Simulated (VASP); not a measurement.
# Relaxed cell of InS: a test of cutoff and mesh

Aim: test the relaxed volume of InS against cutoff and mesh. The starting structure is a computed structure from the Materials Project. The first relaxation on each setting starts from this cell expanded by 3 % in volume.

Calculated with VASP 6.6.1; Kohn-Sham DFT with plane waves and PAW; PBEsol.

## (1) The starting structure

The structure is orthorhombic, space group Pnnm (No. 58). The conventional cell has a = 4.707 Å, b = 10.651 Å, c = 3.955 Å, α = 90.00°, β = 90.00°, γ = 90.00°. Nearest to In lie 3 S at 2.53 to 2.56 Å and 1 In at 2.80 Å. Nearest to S lie 3 In at 2.53 to 2.56 Å. Farther neighbours and most contacts between anions are not listed.

## (2) Reference relaxation

This run starts from the cell of an earlier relaxation, which isn't shown; the restart sets up the plane waves anew.

Input file INCAR:

```
SYSTEM = InS
PREC = Accurate
ENCUT = 450
EDIFF = 1E-06
NELM = 100
ISMEAR = 0
SIGMA = 0.03
LREAL = .FALSE.
ALGO = Normal
GGA = PS
NBANDS = 47
LORBIT = 11
LWAVE = .FALSE.
LCHARG = .FALSE.
KPAR = 8
IBRION = 2
NSW = 50
ISIF = 3
EDIFFG = -0.006
```

Input file POSCAR:

```
InS
1.0
    4.3556672635      0.0000000000      0.0000000000
    0.0000000000     10.7015578775      0.0000000000
    0.0000000000      0.0000000000      3.9501826641
In S
4 4
Direct
    0.1189101628      0.1201493485      0.0000000000
    0.8810898372      0.8798506515      0.0000000000
    0.6189101628      0.3798506515      0.5000000000
    0.3810898372      0.6201493485      0.5000000000
    0.9915841017      0.3495599039      0.0000000000
    0.0084158983      0.6504400961      0.0000000000
    0.4915841017      0.1504400961      0.5000000000
    0.5084158983      0.8495599039      0.5000000000
```

Input file KPOINTS:

```
Automatic mesh
0
Gamma
6 2 6
0 0 0
```

PAW data sets: In_d and S (PBE family, release 64).

Started as:

```sh
$ mpirun -np 8 vasp_std
```

Log:

```text
[banner, memory and clock lines left out]
running    8 mpi-ranks, on    1 nodes
 distrk:  each k-point on    1 cores,    8 groups
 distr:  one band on    1 cores,    1 groups

 POSCAR found type information on POSCAR InS
 POSCAR found :  2 types and       8 ions
|                                                                             |
|           W    W    AA    RRRRR   N    N  II  N    N   GGGG   !!!           |
|           W    W   A  A   R    R  NN   N  II  NN   N  G    G  !!!           |
|           W    W  A    A  R    R  N N  N  II  N N  N  G       !!!           |
|           W WW W  AAAAAA  RRRRR   N  N N  II  N  N N  G  GGG   !            |
|           WW  WW  A    A  R   R   N   NN  II  N   NN  G    G                |
|           W    W  A    A  R    R  N    N  II  N    N   GGGG   !!!           |
|                                                                             |
|     For optimal performance we recommend to set                             |
|       NCORE = 2 up to number-of-cores-per-socket                            |
|     NCORE specifies how many cores store one orbital (NPAR=cpu/NCORE).      |
|     This setting can greatly improve the performance of VASP for DFT.       |
|     The default, NCORE=1 might be grossly inefficient on modern             |
|     multi-core architectures or massively parallel machines. Do your        |
|     Unfortunately you need to use the default for GW and RPA                |
|     calculations (for HF NCORE is supported but not extensively tested      |
|     yet).                                                                   |
|                                                                             |

|                                                                             |
|               ----> ADVICE to this user running VASP <----                  |
|                                                                             |
|     You enforced a specific xc type in the INCAR file but a different       |
|     [... a line on the potential file left out ...]
|     I HOPE YOU KNOW WHAT YOU ARE DOING!                                     |
|                                                                             |

 LDA part: xc-table for (Slater+PW92), standard interpolation
 POSCAR, INCAR and KPOINTS ok, starting setup
 FFT: planning ... GRIDC
 FFT: planning ... GRID_SOFT
 FFT: planning ... GRID
 WAVECAR not read
 entering main loop
       N       E                     dE             d eps       ncg     rms          rms(c)
DAV:   1     0.775212182247E+03    0.77521E+03   -0.31893E+04  3015   0.177E+03
DAV:   2     0.879396672865E+02   -0.68727E+03   -0.66722E+03  3015   0.475E+02
DAV:   3    -0.272456830483E+02   -0.11519E+03   -0.11150E+03  3711   0.200E+02
DAV:   4    -0.348110292270E+02   -0.75653E+01   -0.75176E+01  3736   0.506E+01
DAV:   5    -0.350951121511E+02   -0.28408E+00   -0.28391E+00  4075   0.953E+00    0.139E+01
DAV:   6    -0.337250207426E+02    0.13701E+01   -0.27224E+00  4034   0.219E+01    0.869E+00
DAV:   7    -0.337024248202E+02    0.22596E-01   -0.14395E+00  4490   0.787E+00    0.197E+00
DAV:   8    -0.336779185306E+02    0.24506E-01   -0.26189E-01  4428   0.492E+00    0.179E+00
DAV:   9    -0.336787585584E+02   -0.84003E-03   -0.26062E-02  3800   0.775E-01    0.734E-01
DAV:  10    -0.336778550822E+02    0.90348E-03   -0.61431E-03  4289   0.827E-01    0.457E-01
DAV:  11    -0.336778631261E+02   -0.80439E-05   -0.18808E-03  4345   0.408E-01    0.101E-01
DAV:  12    -0.336778552875E+02    0.78386E-05   -0.17813E-04  4673   0.126E-01    0.737E-02
DAV:  13    -0.336778566637E+02   -0.13761E-05   -0.15166E-05  4160   0.215E-02    0.567E-02
DAV:  14    -0.336778537869E+02    0.28768E-05   -0.17343E-05  4209   0.406E-02    0.150E-02
DAV:  15    -0.336778533683E+02    0.41862E-06   -0.26954E-06  2667   0.105E-02
   1 F= -.33677853E+02 E0= -.33677853E+02  d E =-.336779E+02
 curvature:   0.00 expect dE= 0.000E+00 dE for cont linesearch  0.000E+00
 trial: gam= 0.00000 g(F)=  0.844E-05 g(S)=  0.188E-04 ort = 0.000E+00 (trialstep = 0.100E+01)
 search vector abs. value=  0.272E-04
 reached required accuracy - stopping structural energy minimisation
```

Wall time 47 s (8 MPI ranks of AMD EPYC 7R43, shared host); peak memory 2.7 GiB; 5.6 min of CPU time.

The logs omit lines about the potential files and the build; timing stands in the text.

OUTCAR, selected parts (step 2):

```text
ion  position               nearest neighbor table
   1  0.119  0.120  0.000-   5 2.52   7 2.58   7 2.58   2 2.77   7 3.39   7 3.39
   2  0.881  0.880  0.000-   6 2.52   8 2.58   8 2.58   1 2.77   8 3.39   8 3.39
   3  0.619  0.380  0.500-   7 2.52   5 2.58   5 2.58   4 2.77   5 3.39   5 3.39
   4  0.381  0.620  0.500-   8 2.52   6 2.58   6 2.58   3 2.77   6 3.39   6 3.39
   5  0.992  0.350  0.000-   1 2.52   3 2.58   3 2.58   3 3.39   3 3.39
   6  0.008  0.650  0.000-   2 2.52   4 2.58   4 2.58   4 3.39   4 3.39
   7  0.492  0.150  0.500-   3 2.52   1 2.58   1 2.58   1 3.39   1 3.39
   8  0.508  0.850  0.500-   4 2.52   2 2.58   2 2.58   2 3.39   2 3.39

  LATTYP: Found a simple orthorhombic cell.
 ALAT       =     3.9501826641
 B/A-ratio  =     1.1026495820
 C/A-ratio  =     2.7091298777

 Subroutine GETGRP returns: Found  8 space group operations
 (whereof  4 operations were pure point group operations)

The static configuration has the point symmetry C_2h.
 The point group associated with its full space group is D_2h.

 Found     32 irreducible k-points:

   k-points           NKPTS =     32   k-points in BZ     NKDIM =     32   number of bands    NBANDS=     47

   dimension x,y,z NGX =    30 NGY =   80 NGZ =   28
   dimension x,y,z NGXF=    60 NGYF=  160 NGZF=   56

   ENCUT  =  450.0 eV  33.07 Ry    5.75 a.u.   7.53 18.51  6.83*2*pi/ulx,y,z

   NELECT =      76.0000    total number of electrons

 k-points in reciprocal lattice and weights: Automatic mesh
   0.00000000  0.00000000  0.00000000       0.014
   0.16666667  0.00000000  0.00000000       0.028
   0.33333333  0.00000000  0.00000000       0.028
   0.50000000  0.00000000  0.00000000       0.014
   0.00000000  0.50000000  0.00000000       0.014
   0.16666667  0.50000000  0.00000000       0.028
   0.33333333  0.50000000  0.00000000       0.028
   0.50000000  0.50000000  0.00000000       0.014
   0.00000000  0.00000000  0.16666667       0.028
[...]
0.33333333  0.50000000  0.50000000       0.028
   0.50000000  0.50000000  0.50000000       0.014

 average (electrostatic) potential at core
       1 -94.8935       2 -94.8935       3 -94.8935       4 -94.8935       5 -85.4110
       6 -85.4110       7 -85.4110       8 -85.4110

 E-fermi :   5.9065

 k-point     1 :       0.0000    0.0000    0.0000
  band No.  band energies     occupation
    ...
     34       3.5428      2.00000
     35       3.9417      2.00000
     36       4.4474      2.00000
     37       4.4777      2.00000
     38       5.0109      2.00000
     39       6.9110      0.00000
     40       8.1760      0.00000
     41       8.7127      0.00000
     42       9.0095      0.00000
     43       9.6123      0.00000
    ...

 k-point     2 :       0.1667    0.0000    0.0000
  band No.  band energies     occupation
    ...
     34       3.9974      2.00000
     35       4.1670      2.00000
     36       4.4787      2.00000
     37       4.7982      2.00000
     38       4.8960      2.00000
     39       7.4189      0.00000
     40       8.1279      0.00000
     41       8.9311      0.00000
     42       9.0057      0.00000
     43       9.0982      0.00000
    ...

 k-point     3 :       0.3333    0.0000    0.0000
  band No.  band energies     occupation
    ...
     34       4.3891      2.00000
     35       4.4378      2.00000
     36       4.6501      2.00000
     37       4.6526      2.00000
     38       5.7200      2.00000
     39       7.3282      0.00000
     40       8.1129      0.00000
     41       8.6340      0.00000
     42       8.9374      0.00000
     43       9.6863      0.00000
    ...

  Total        0.0211439      0.0370205      0.0360534     -0.0000000      0.0000000      0.0000000
  in kB        0.1839822      0.3221321      0.3137171     -0.0000000      0.0000000      0.0000000
  external PRESSURE =       0.2732771 kB  Pullay stress =       0.0000000 kB

  energy-cutoff  :      450.00
  volume of cell :      184.13
      direct lattice vectors                 reciprocal lattice vectors
     4.355667263  0.000000000  0.000000000     0.229585948  0.000000000  0.000000000
     0.000000000 10.701557878  0.000000000     0.000000000  0.093444339  0.000000000
     0.000000000  0.000000000  3.950182664     0.000000000  0.000000000  0.253152850

 POSITION                                       TOTAL-FORCE (eV/Angst)
 -----------------------------------------------------------------------------------
      0.51793      1.28579      0.00000         0.004195      0.001487      0.000000
      3.83773      9.41577      0.00000        -0.004195     -0.001487      0.000000
      2.69577      4.06499      1.97509         0.004195     -0.001487      0.000000
      1.65990      6.63656      1.97509        -0.004195      0.001487      0.000000
      4.31901      3.74084      0.00000        -0.003230     -0.003676     -0.000000
      0.03666      6.96072      0.00000         0.003230      0.003676      0.000000
      2.14118      1.60994      1.97509        -0.003230      0.003676     -0.000000
      2.21449      9.09161      1.97509         0.003230     -0.003676      0.000000
 -----------------------------------------------------------------------------------
    total drift:                                0.000000     -0.000000      0.000000

  FREE ENERGIE OF THE ION-ELECTRON SYSTEM (eV)
  ---------------------------------------------------
  free  energy   TOTEN  =       -33.6778533683 eV

  energy  without entropy=      -33.6778533683  energy(sigma->0) =      -33.67785337

 reached required accuracy - stopping structural energy minimisation

 total charge
# of ion       s       p       d       tot
------------------------------------------
    1        0.853   0.627   9.901  11.381
    2        0.853   0.627   9.901  11.381
    3        0.853   0.627   9.901  11.381
    4        0.853   0.627   9.901  11.381
    5        1.343   2.341   0.000   3.684
    6        1.343   2.341   0.000   3.684
    7        1.343   2.341   0.000   3.684
    8        1.343   2.341   0.000   3.684
--------------------------------------------------
tot          8.786  11.870  39.602  60.258

[... 3 further parts left out ...]
```

CONTCAR:

```
InS
   1.00000000000000
     4.3556672635000000    0.0000000000000000    0.0000000000000000
     0.0000000000000000   10.7015578775000009    0.0000000000000000
     0.0000000000000000    0.0000000000000000    3.9501826641000002
  In              S
     4     4
Direct
     0.1189101627999989    0.1201493485000000    0.0000000000000000
     0.8810898372000011    0.8798506515000000    0.0000000000000000
     0.6189101627999989    0.3798506515000000    0.5000000000000000
     0.3810898372000011    0.6201493485000000    0.5000000000000000
     0.9915841016999991    0.3495599039000012    0.0000000000000000
     0.0084158983000009    0.6504400960999988    0.0000000000000000
     0.4915841016999991    0.1504400960999988    0.5000000000000000
     0.5084158983000009    0.8495599039000012    0.5000000000000000
```

The PAW data sets were made with PBE, which is usual practice but a small mismatch for other functionals. The run keeps the 8 symmetry operations of its start, so it cannot find a distortion of lower symmetry.

The reference relaxation ends at 23.016 Å³ an atom.

## (3) Relaxation with a cutoff of 260 eV

Against step 2 the input has ENCUT = 260. This run starts from the cell of an earlier relaxation, which isn't shown; the restart sets up the plane waves anew.

INCAR: that of step 2 with these lines changed.

```diff
@@ -2,3 +2,3 @@
 PREC = Accurate
-ENCUT = 450
+ENCUT = 260
 EDIFF = 1E-06
```

Input file POSCAR:

```
InS
1.0
    4.3019259888      0.0000000000      0.0000000000
    0.0000000000     10.7037360577      0.0000000000
    0.0000000000      0.0000000000      3.9420474280
In S
4 4
Direct
    0.1174853740      0.1202270995      0.0000000000
    0.8825146260      0.8797729005      0.0000000000
    0.6174853740      0.3797729005      0.5000000000
    0.3825146260      0.6202270995      0.5000000000
    0.9970210402      0.3501322169      0.0000000000
    0.0029789598      0.6498677831      0.0000000000
    0.4970210402      0.1498677831      0.5000000000
    0.5029789598      0.8501322169      0.5000000000
```

KPOINTS is that of step 2.

Started as:

```sh
$ mpirun -np 8 vasp_std
```

Log:

```text
[banner, memory and clock lines left out]
running    8 mpi-ranks, on    1 nodes
[...]
[... a notice as in an earlier step ...]

 [... a notice as in an earlier step ...]

 LDA part: xc-table for (Slater+PW92), standard interpolation
 POSCAR, INCAR and KPOINTS ok, starting setup
[...]
entering main loop
       N       E                     dE             d eps       ncg     rms          rms(c)
DAV:   1     0.618069642895E+03    0.61807E+03   -0.23568E+04  3016   0.120E+03
DAV:   2     0.464330749999E+02   -0.57164E+03   -0.55291E+03  3127   0.369E+02
DAV:   3    -0.311976485894E+02   -0.77631E+02   -0.75847E+02  3720   0.154E+02
DAV:   4    -0.348925625767E+02   -0.36949E+01   -0.36771E+01  3664   0.335E+01
[...]
DAV:  13    -0.336353494802E+02   -0.21305E-05   -0.20267E-05  4248   0.231E-02    0.549E-02
DAV:  14    -0.336353471765E+02    0.23037E-05   -0.14359E-05  4163   0.377E-02    0.120E-02
DAV:  15    -0.336353474896E+02   -0.31313E-06   -0.14945E-06  2581   0.546E-03
   1 F= -.33635347E+02 E0= -.33635347E+02  d E =-.336353E+02
[... from here on, the cycles between the ionic steps are left out ...]
   2 F= -.33635516E+02 E0= -.33635516E+02  d E =-.168289E-03
   3 F= -.33635532E+02 E0= -.33635532E+02  d E =-.185002E-03
   4 F= -.33635606E+02 E0= -.33635606E+02  d E =-.739878E-04
   5 F= -.33635641E+02 E0= -.33635641E+02  d E =-.108386E-03
   6 F= -.33635687E+02 E0= -.33635687E+02  d E =-.462188E-04
   7 F= -.33635802E+02 E0= -.33635802E+02  d E =-.161387E-03
   8 F= -.33635771E+02 E0= -.33635771E+02  d E =-.129765E-03
   9 F= -.33635831E+02 E0= -.33635831E+02  d E =-.189636E-03
  10 F= -.33635868E+02 E0= -.33635868E+02  d E =-.376682E-04
  11 F= -.33635870E+02 E0= -.33635870E+02  d E =-.396377E-04
[...]
reached required accuracy - stopping structural energy minimisation
```

It took 2.6 min on 8 MPI ranks; peak memory 1.7 GiB; 20 min of CPU time.

From OUTCAR (step 3):

```text
  Total        0.0376800      0.0016314      0.0018146      0.0000000      0.0000000      0.0000000
  in kB        0.3340725      0.0144637      0.0160880      0.0000000      0.0000000      0.0000000
  external PRESSURE =       0.1215414 kB  Pullay stress =       0.0000000 kB

 POSITION                                       TOTAL-FORCE (eV/Angst)
 -----------------------------------------------------------------------------------
      0.49719      1.28852      0.00000        -0.004974     -0.000195      0.000000
      3.77901      9.42625      0.00000         0.004974      0.000195     -0.000000
      2.63529      4.06887      1.97201        -0.004974      0.000195      0.000000
      1.64091      6.64590      1.97201         0.004974     -0.000195     -0.000000
      4.26852      3.75180      0.00000         0.003248      0.005001      0.000000
      0.00767      6.96297      0.00000        -0.003248     -0.005001     -0.000000
      2.13042      1.60558      1.97201         0.003248     -0.005001      0.000000
      2.14577      9.10919      1.97201        -0.003248      0.005001     -0.000000
 -----------------------------------------------------------------------------------
    total drift:                               -0.000000      0.000000     -0.000000

  FREE ENERGIE OF THE ION-ELECTRON SYSTEM (eV)
  ---------------------------------------------------
  free  energy   TOTEN  =       -33.6358701516 eV

  energy  without entropy=      -33.6358701516  energy(sigma->0) =      -33.63587015

[... 2 parts as in an earlier step ...]

[... 2 further parts left out ...]
[key lines of the parts left out:]
E-fermi :   6.1304
```

Logs of long relaxations may skip ionic steps without a mark.

With a cutoff of 260 eV the cell ends at 22.589 Å³ an atom, -1.86 % from the reference, a by -1.8 %, b by +0.1 % and c by -0.2 %.

[end of part 1 of 2]

[Lines on the potential files, build, host, timing and source positions are cut from VASP's logs without a mark.]

[Logs are printed without paths, hosts, clocks, repeated set-up lines and the standing remarks that a program may print on its own settings, such as how far it seeks lower states.]

[Hosts, paths, dates, database ids (printed as entryN), source tags and the programs' standing remarks are cut or masked in the printed files.]
